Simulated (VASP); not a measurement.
# YCo2B2 (I4/mmm) in VASP: single point with r2SCAN

Aim: the single point of YCo2B2 with r2SCAN.

Everything below comes from runs of VASP 6.6.1. Logs are shortened: lines on timing, memory, paths and dates and some standing lists are left out, and cuts for length are marked.

### 1 The cell of the first run

Symmetry: I4/mmm, No. 139, tetragonal system. Conventional cell: a = 3.563 Å, b = 3.563 Å, c = 9.330 Å, α = 90.00°, β = 90.00°, γ = 90.00°. Y (site symmetry 4/mmm) has 10 B at 2.76 to 3.53 Å and 8 Co at 2.94 Å and 4 Y at 3.56 Å within 3.6 Å. Co (site symmetry -4m2) has 4 B at 2.14 Å and 4 Co at 2.52 Å within 2.8 Å. B (site symmetry 4mm) has 4 Co at 2.14 Å and 1 B at 2.28 Å and 4 Y at 2.76 Å within 2.8 Å.

### 2 Single point, r2SCAN

Contents of POSCAR:

```
YCo2B2
1.0
   -1.7815000000      1.7815000000      4.6650000000
    1.7815000000     -1.7815000000      4.6650000000
    1.7815000000      1.7815000000     -4.6650000000
Y Co B
1 2 2
Direct
    0.0000000000      0.0000000000      0.0000000000
    0.7500000000      0.2500000000      0.5000000000
    0.2500000000      0.7500000000      0.5000000000
    0.3780000000      0.3780000000      0.0000000000
    0.6220000000      0.6220000000      0.0000000000
```

Contents of INCAR.step1:

```
PREC     = Accurate       # precision mode
ENCUT    = 520            # plane-wave cutoff, eV
ISMEAR   = 0              # smearing method
SIGMA    = 0.1            # smearing width, eV
LREAL    = False          # projectors in reciprocal space
LASPH    = True           # aspherical terms in the spheres
NELM     = 60             # most SCF steps
NBANDS   = 26             # bands
GGA      = PE             # functional
ALGO     = Normal         # electronic algorithm
EDIFF    = 1E-4           # SCF threshold, eV
LWAVE    = True           # write WAVECAR
LCHARG   = False          # write CHGCAR
```

Contents of INCAR.step2:

```
PREC     = Accurate       # precision mode
ENCUT    = 520            # plane-wave cutoff, eV
EDIFF    = 1E-6           # SCF threshold, eV
ISMEAR   = 0              # smearing method
SIGMA    = 0.1            # smearing width, eV
LREAL    = False          # projectors in reciprocal space
LASPH    = True           # aspherical terms in the spheres
NELM     = 60             # most SCF steps
ALGO     = Normal         # electronic algorithm
ISIF     = 2              # what is computed and relaxed
LWAVE    = False          # write WAVECAR
LCHARG   = False          # write CHGCAR
METAGGA  = R2SCAN         # meta-GGA
LMIXTAU  = True         
NBANDS   = 26             # bands
ISTART   = 1
```

Contents of KPOINTS:

```
Automatic mesh
0
Gamma
  14 14 14
```

Potentials or basis: VASP PAW PBE potentials, release 64 (Y_sv, Co, B).

Command:

```
$ cat potpaw_PBE.64/Y_sv/POTCAR potpaw_PBE.64/Co/POTCAR potpaw_PBE.64/B/POTCAR > POTCAR
$ cp INCAR.step1 INCAR
$ mpirun -np 1 vasp_std > vasp.out
$ cp INCAR.step2 INCAR
$ mpirun -np 1 vasp_std > vasp.out
```

OUTCAR:

```text
PREC = Accurate
   ENCUT = 520
   EDIFF = 1E-6
   ISMEAR = 0
   LREAL = False
   LASPH = True
   NELM = 60
   ISIF = 2
   METAGGA = R2SCAN
   ISTART = 1

 ion  position               nearest neighbor table
   1  0.000  0.000  0.000-   5 2.76   5 2.76   4 2.76   4 2.76   5 2.76   5 2.76   4 2.76   4 2.76
                             2 2.94   3 2.94   2 2.94   3 2.94   2 2.94   2 2.94   3 2.94   3 2.94
   2  0.750  0.250  0.500-   4 2.14   5 2.14   4 2.14   5 2.14   3 2.52   3 2.52   3 2.52   3 2.52
                             1 2.94   1 2.94   1 2.94   1 2.94
   3  0.250  0.750  0.500-   4 2.14   5 2.14   4 2.14   5 2.14   2 2.52   2 2.52   2 2.52   2 2.52
                             1 2.94   1 2.94   1 2.94   1 2.94
   4  0.378  0.378  0.000-   2 2.14   3 2.14   3 2.14   2 2.14   1 2.76   1 2.76   1 2.76   1 2.76

   5  0.622  0.622  0.000-   3 2.14   2 2.14   2 2.14   3 2.14   1 2.76   1 2.76   1 2.76   1 2.76

  LATTYP: Found a body centered tetragonal cell.
 ALAT       =     3.5630000000
 C/A-ratio  =     2.6185798484

  Lattice vectors:

 A1 = (  -1.7815000000,   1.7815000000,   4.6650000000)
 A2 = (   1.7815000000,  -1.7815000000,   4.6650000000)
 A3 = (   1.7815000000,   1.7815000000,  -4.6650000000)

Analysis of symmetry for initial positions (statically):
=====================================================================
 Subroutine PRICEL returns:
 Original cell was already a primitive cell.

 Routine SETGRP: Setting up the symmetry group for a
 body centered tetragonal supercell.

 Subroutine GETGRP returns: Found 16 space group operations
 (whereof 16 operations were pure point group operations)
 out of a pool of 16 trial point group operations.

The static configuration has the point symmetry D_4h.

Analysis of symmetry for dynamics (positions and initial velocities):
=====================================================================
 Subroutine PRICEL returns:
 Original cell was already a primitive cell.

 Routine SETGRP: Setting up the symmetry group for a
 body centered tetragonal supercell.

 Subroutine GETGRP returns: Found 16 space group operations
 (whereof 16 operations were pure point group operations)
 out of a pool of 16 trial point group operations.

The dynamic configuration has the point symmetry D_4h.

 Subroutine INISYM returns: Found 16 space group operations
 (whereof 16 operations are pure point group operations),
 and found     1 'primitive' translations

----------------------------------------------------------------------------------------

                                     Primitive cell

  volume of cell :      59.2220

  direct lattice vectors                    reciprocal lattice vectors
    -1.781500000  1.781500000  4.665000000     0.000000000  0.280662363  0.107181136
     1.781500000 -1.781500000  4.665000000     0.280662363  0.000000000  0.107181136
     1.781500000  1.781500000 -4.665000000     0.280662363  0.280662363  0.000000000

  length of vectors
     5.301859061  5.301859061  5.301859061     0.300431620  0.300431620  0.396916520

  position of ions in fractional coordinates (direct lattice)
     0.000000000  0.000000000  0.000000000
     0.750000000  0.250000000  0.500000000
     0.250000000  0.750000000  0.500000000
     0.378000000  0.378000000  0.000000000
     0.622000000  0.622000000  0.000000000

  ion indices of the primitive-cell ions
   primitive index   ion index
                 1           1
                 2           2
                 3           3
                 4           4
                 5           5

----------------------------------------------------------------------------------------

 KPOINTS: Automatic mesh

Automatic generation of k-mesh.
 Grid dimensions read from file:
 generate k-points for:   14   14   14

 Generating k-lattice:

  Cartesian coordinates                     Fractional coordinates (reciprocal lattice)
     0.000000000  0.020047312  0.007655795     0.071428571  0.000000000  0.000000000
     0.020047312  0.000000000  0.007655795     0.000000000  0.071428571  0.000000000
     0.020047312  0.020047312  0.000000000     0.000000000  0.000000000  0.071428571

  Length of vectors
     0.021459401  0.021459401  0.028351180

  Shift w.r.t. Gamma in fractional coordinates (k-lattice)
     0.000000000  0.000000000  0.000000000

 Subroutine IBZKPT returns following result:
 ===========================================

 Found    244 irreducible k-points:

 Following reciprocal coordinates:
            Coordinates               Weight
  0.000000  0.000000  0.000000      1.000000
  0.071429 -0.000000  0.000000      8.000000
  0.142857 -0.000000  0.000000      8.000000
  0.214286 -0.000000  0.000000      8.000000
  0.285714 -0.000000  0.000000      8.000000
  0.357143 -0.000000  0.000000      8.000000
[... 16 lines left out ...]
  0.214286  0.142857  0.000000     16.000000
  0.285714  0.142857  0.000000     16.000000
 [... further k-points ...]
   k-points           NKPTS =    244   k-points in BZ     NKDIM =    244   number of bands    NBANDS=     26
   number of dos      NEDOS =    301   number of ions     NIONS =      5
   total plane-waves  NPLWV =  64000
   dimension x,y,z NGX =    40 NGY =   40 NGZ =   40
   dimension x,y,z NGXF=    80 NGYF=   80 NGZF=   80
   ions per type =               1   2   2
   NGX,Y,Z   is equivalent  to a cutoff of  12.54, 12.54, 12.54 a.u.
   NGXF,Y,Z  is equivalent  to a cutoff of  25.08, 25.08, 25.08 a.u.
 SYSTEM =  unknown system
   PREC   = accura    normal or accurate (medium, high low for compatibility)
   ISTART =      1    job   : 0-new  1-cont  2-samecut
   ICHARG =      0    charge: 1-file 2-atom 10-const
   ISPIN  =      1    spin polarized calculation?
   LNONCOLLINEAR =      F non collinear calculations
   LSORBIT =      F    spin-orbit coupling
   LASPH  =      T    aspherical Exc in radial PAW
   ENCUT  =  520.0 eV  38.22 Ry    6.18 a.u.   9.86  9.86  9.86*2*pi/ulx,y,z
   NELM   =     60;   NELMIN=  2; NELMDL=  0     # of ELM steps
   EDIFF  = 0.1E-05   stopping-criterion for ELM
   LREAL  =      F    real-space projection
   EDIFFG = 0.1E-04   stopping-criterion for IOM
   NSW    =      0    number of steps for IOM
   IBRION =     -1    ionic relax: 0-MD 1-quasi-New 2-CG
   NFREE  =      0    steps in history (QN), initial steepest desc. (CG)
   ISIF   =      2    stress and relaxation
   ISYM   =      2    0-nonsym 1-usesym 2-fastsym
   POTIM  = 0.5000    time-step for ionic-motion
   TEBEG  =    0.0;   TEEND  =   0.0 temperature during run
   PSTRESS=    0.0 pullay stress
   NELECT =      35.0000    total number of electrons
   NUPDOWN=      -1.0000    fix difference up-down
   EMIN   =  10.00;   EMAX   =-10.00  energy-range for DOS
   EFERMI =   0.00;   METHOD = LEGACY
   ISMEAR =     0;   SIGMA  =   0.10  broadening in eV -4-tet -1-fermi 0-gaus
   EFERMI_NEDOS =   21; number of points for ismear=-14 and -15
   IALGO  =     38    algorithm
   IMIX   =      4    mixing-type and parameters
     AMIX     =   0.40;   BMIX     =  1.00
     AMIX_MAG =   1.60;   BMIX_MAG =  1.00
  volume/ion in A,a.u.               =      11.84        79.93
  Fermi-wavevector in a.u.,A,eV,Ry     =   1.373841  2.596183 25.680161  1.887439
  Thomas-Fermi vector in A             =   2.499321
   LORBIT       =      0    0 simple, 1 ext, 2 COOP (PROOUT), +10 PAW based schemes
   METAGGA = R2SCAN    functional components
   LHFCALC =     F    Hartree Fock is set to
   AEXX    =    0.0000 exact exchange contribution
   IVDW    =     0    specifies the selected vdW correction
   LEPSILON=     F    determine dielectric tensor
   LRPA    =     F    only Hartree local field effects (RPA)
 non-spin polarized calculation
 Gauss-broadening in eV      SIGMA  =   0.10
  energy-cutoff  :      520.00
  volume of cell :       59.22
 maximum number of plane-waves:      1630
   NGX = 19   NGY = 19   NGZ = 19

 number of electron      35.0000000 magnetization

 Free energy of the ion-electron system (eV)
  ---------------------------------------------------
  ext. energy  EPLUGINS =         0.00000000
  ---------------------------------------------------
  free energy    TOTEN  =       -63.46014995 eV

  energy without entropy =      -63.44772008  energy(sigma->0) =      -63.45393501

 E-fermi :   6.8381     XC(G=0): -12.9954

 val. band max:        6.8335111248   @ k =  -0.2857  -0.4286   0.2857
 cond. band min:       6.8395275829   @ k =  -0.4286   0.4286   0.0714
 fundamental gap:      0.0060164581
 Fermi energy:         6.8380550952

 k-point     1 :       0.0000    0.0000    0.0000
  band No.  band energies     occupation
      1     -36.2760      2.00000
      2     -15.6844      2.00000
      3     -15.5828      2.00000
      4     -15.5828      2.00000
      5      -3.6982      2.00000
      6       0.6351      2.00000
[... 18 lines left out ...]
     25      14.4901      0.00000
     26      14.6752      0.00000

 k-point     2 :       0.0714   -0.0000    0.0000
  band No.  band energies     occupation
      1     -36.2746      2.00000
      2     -15.6826      2.00000
      3     -15.6043      2.00000
      4     -15.5805      2.00000
      5      -3.6208      2.00000
      6       0.5744      2.00000
[... 18 lines left out ...]
     25      13.8919      0.00000
     26      14.5927      0.00000

 k-point     3 :       0.1429   -0.0000    0.0000
  band No.  band energies     occupation
      1     -36.2706      2.00000
      2     -15.6776      2.00000
      3     -15.6635      2.00000
      4     -15.5738      2.00000
      5      -3.3947      2.00000
      6       0.4441      2.00000
[... 572 lines left out ...]
 k-point    23 :       0.2143    0.1429    0.0000
  band No.  band energies     occupation
      1     -36.2596      2.00000
      2     -15.7371      2.00000
      3     -15.6654      2.00000
      4     -15.6402      2.00000
      5      -2.6896      2.00000
      6       0.0474      2.00000
[... 18 lines left out ...]
     25      13.3725      0.00000
     26      14.2096      0.00000

 k-point    24 :       0.2857    0.1429    0.0000
  band No.  band energies     occupation
      1     -36.2534      2.00000
      2     -15.8263      2.00000
      3     -15.6561      2.00000
      4     -15.6283      2.00000
      5      -2.2538      2.00000
      6      -0.0835      2.00000
[... 18 lines left out ...]
     25      13.6157      0.00000
     26      13.8645      0.00000

 [... further k-points ...]

------------------------ aborting loop because EDIFF is reached ----------------------------------------

  FORCE on cell =-STRESS in cart. coord.  units (eV):
  Direction    XX          YY          ZZ          XY          YZ          ZX
  --------------------------------------------------------------------------------------
  -------------------------------------------------------------------------------------
  Total       -3.4460820     -3.4460820     -5.9093102      0.0000000      0.0000000      0.0000000
  in kB      -93.2294007    -93.2294007   -159.8689341      0.0000000      0.0000000      0.0000000
  external PRESSURE =    -115.4425785 kB  Pullay stress =       0.0000000 kB

 VOLUME and BASIS-vectors are now :
 -----------------------------------------------------------------------------
  energy-cutoff  :      520.00
  volume of cell :       59.22
      direct lattice vectors                 reciprocal lattice vectors
    -1.781500000  1.781500000  4.665000000     0.000000000  0.280662363  0.107181136
     1.781500000 -1.781500000  4.665000000     0.280662363  0.000000000  0.107181136
     1.781500000  1.781500000 -4.665000000     0.280662363  0.280662363  0.000000000

 POSITION                                       TOTAL-FORCE (eV/Angst)
 -----------------------------------------------------------------------------------
      0.00000      0.00000      0.00000         0.000000      0.000000      0.000000
      0.00000      1.78150      2.33250         0.000000      0.000000     -0.000000
      1.78150      0.00000      2.33250         0.000000      0.000000      0.000000
      0.00000      0.00000      3.52674        -0.000000     -0.000000     -1.684683
      0.00000      0.00000      5.80326         0.000000      0.000000      1.684683
 -----------------------------------------------------------------------------------
    total drift:                                0.000000     -0.000000     -0.000000

  FREE ENERGIE OF THE ION-ELECTRON SYSTEM (eV)
  ---------------------------------------------------
  free  energy   TOTEN  =       -63.4601499496 eV

  energy  without entropy=      -63.4477200759  energy(sigma->0) =      -63.45393501
```

It took 37 min on 1 thread of AMD EPYC 9R45 (Zen 5), shared host; peak memory 0.56 GiB.

Results:

```yaml
Free_energy: -63.4601 eV
Pressure: -11.5 GPa
Largest_force: 1.685 eV/Å
Band_gap_on_the_k_mesh: zero (an odd number of electrons rules out a gap without spin polarisation)
```

Forces in eV/Å, atoms in the order of the input:
```
Y    0.000  0.000  0.000
Co   0.000  0.000  0.000
Co   0.000  0.000  0.000
B    0.000  0.000 -1.685
B    0.000  0.000  1.685
```

Levels at points of the mesh, in eV from the Fermi level:
| k point | band 13 | band 14 | band 15 | band 16 | band 17 | band 18 | band 19 | band 20 | band 21 | band 22 |
| --- | --- | --- | --- | --- | --- | --- | --- | --- | --- | --- |
| (0.00, 0.00, 0.00) | -1.27 | -0.91 | -0.71 | -0.11 | -0.07 | -0.07 | 0.37 | 0.79 | 3.56 | 3.56 |
| (0.50, 0.00, 0.00) | -1.61 | -1.38 | -1.14 | -1.12 | -0.93 | -0.45 | 1.05 | 2.67 | 2.78 | 4.18 |
| (0.50, 0.50, 0.00) | -1.90 | -1.88 | -1.47 | -0.85 | -0.45 | -0.43 | -0.32 | 1.33 | 1.37 | 4.54 |
| (0.50, 0.50, 0.50) | -1.51 | -1.51 | -0.11 | 0.63 | 0.63 | 0.68 | 0.79 | 1.94 | 4.14 | 4.14 |

Caveat: the stress differs along the axes, from -16 to -9 GPa; the PAW data sets were made with another functional, which shifts forces and pressure a little; the run has no spin polarisation.
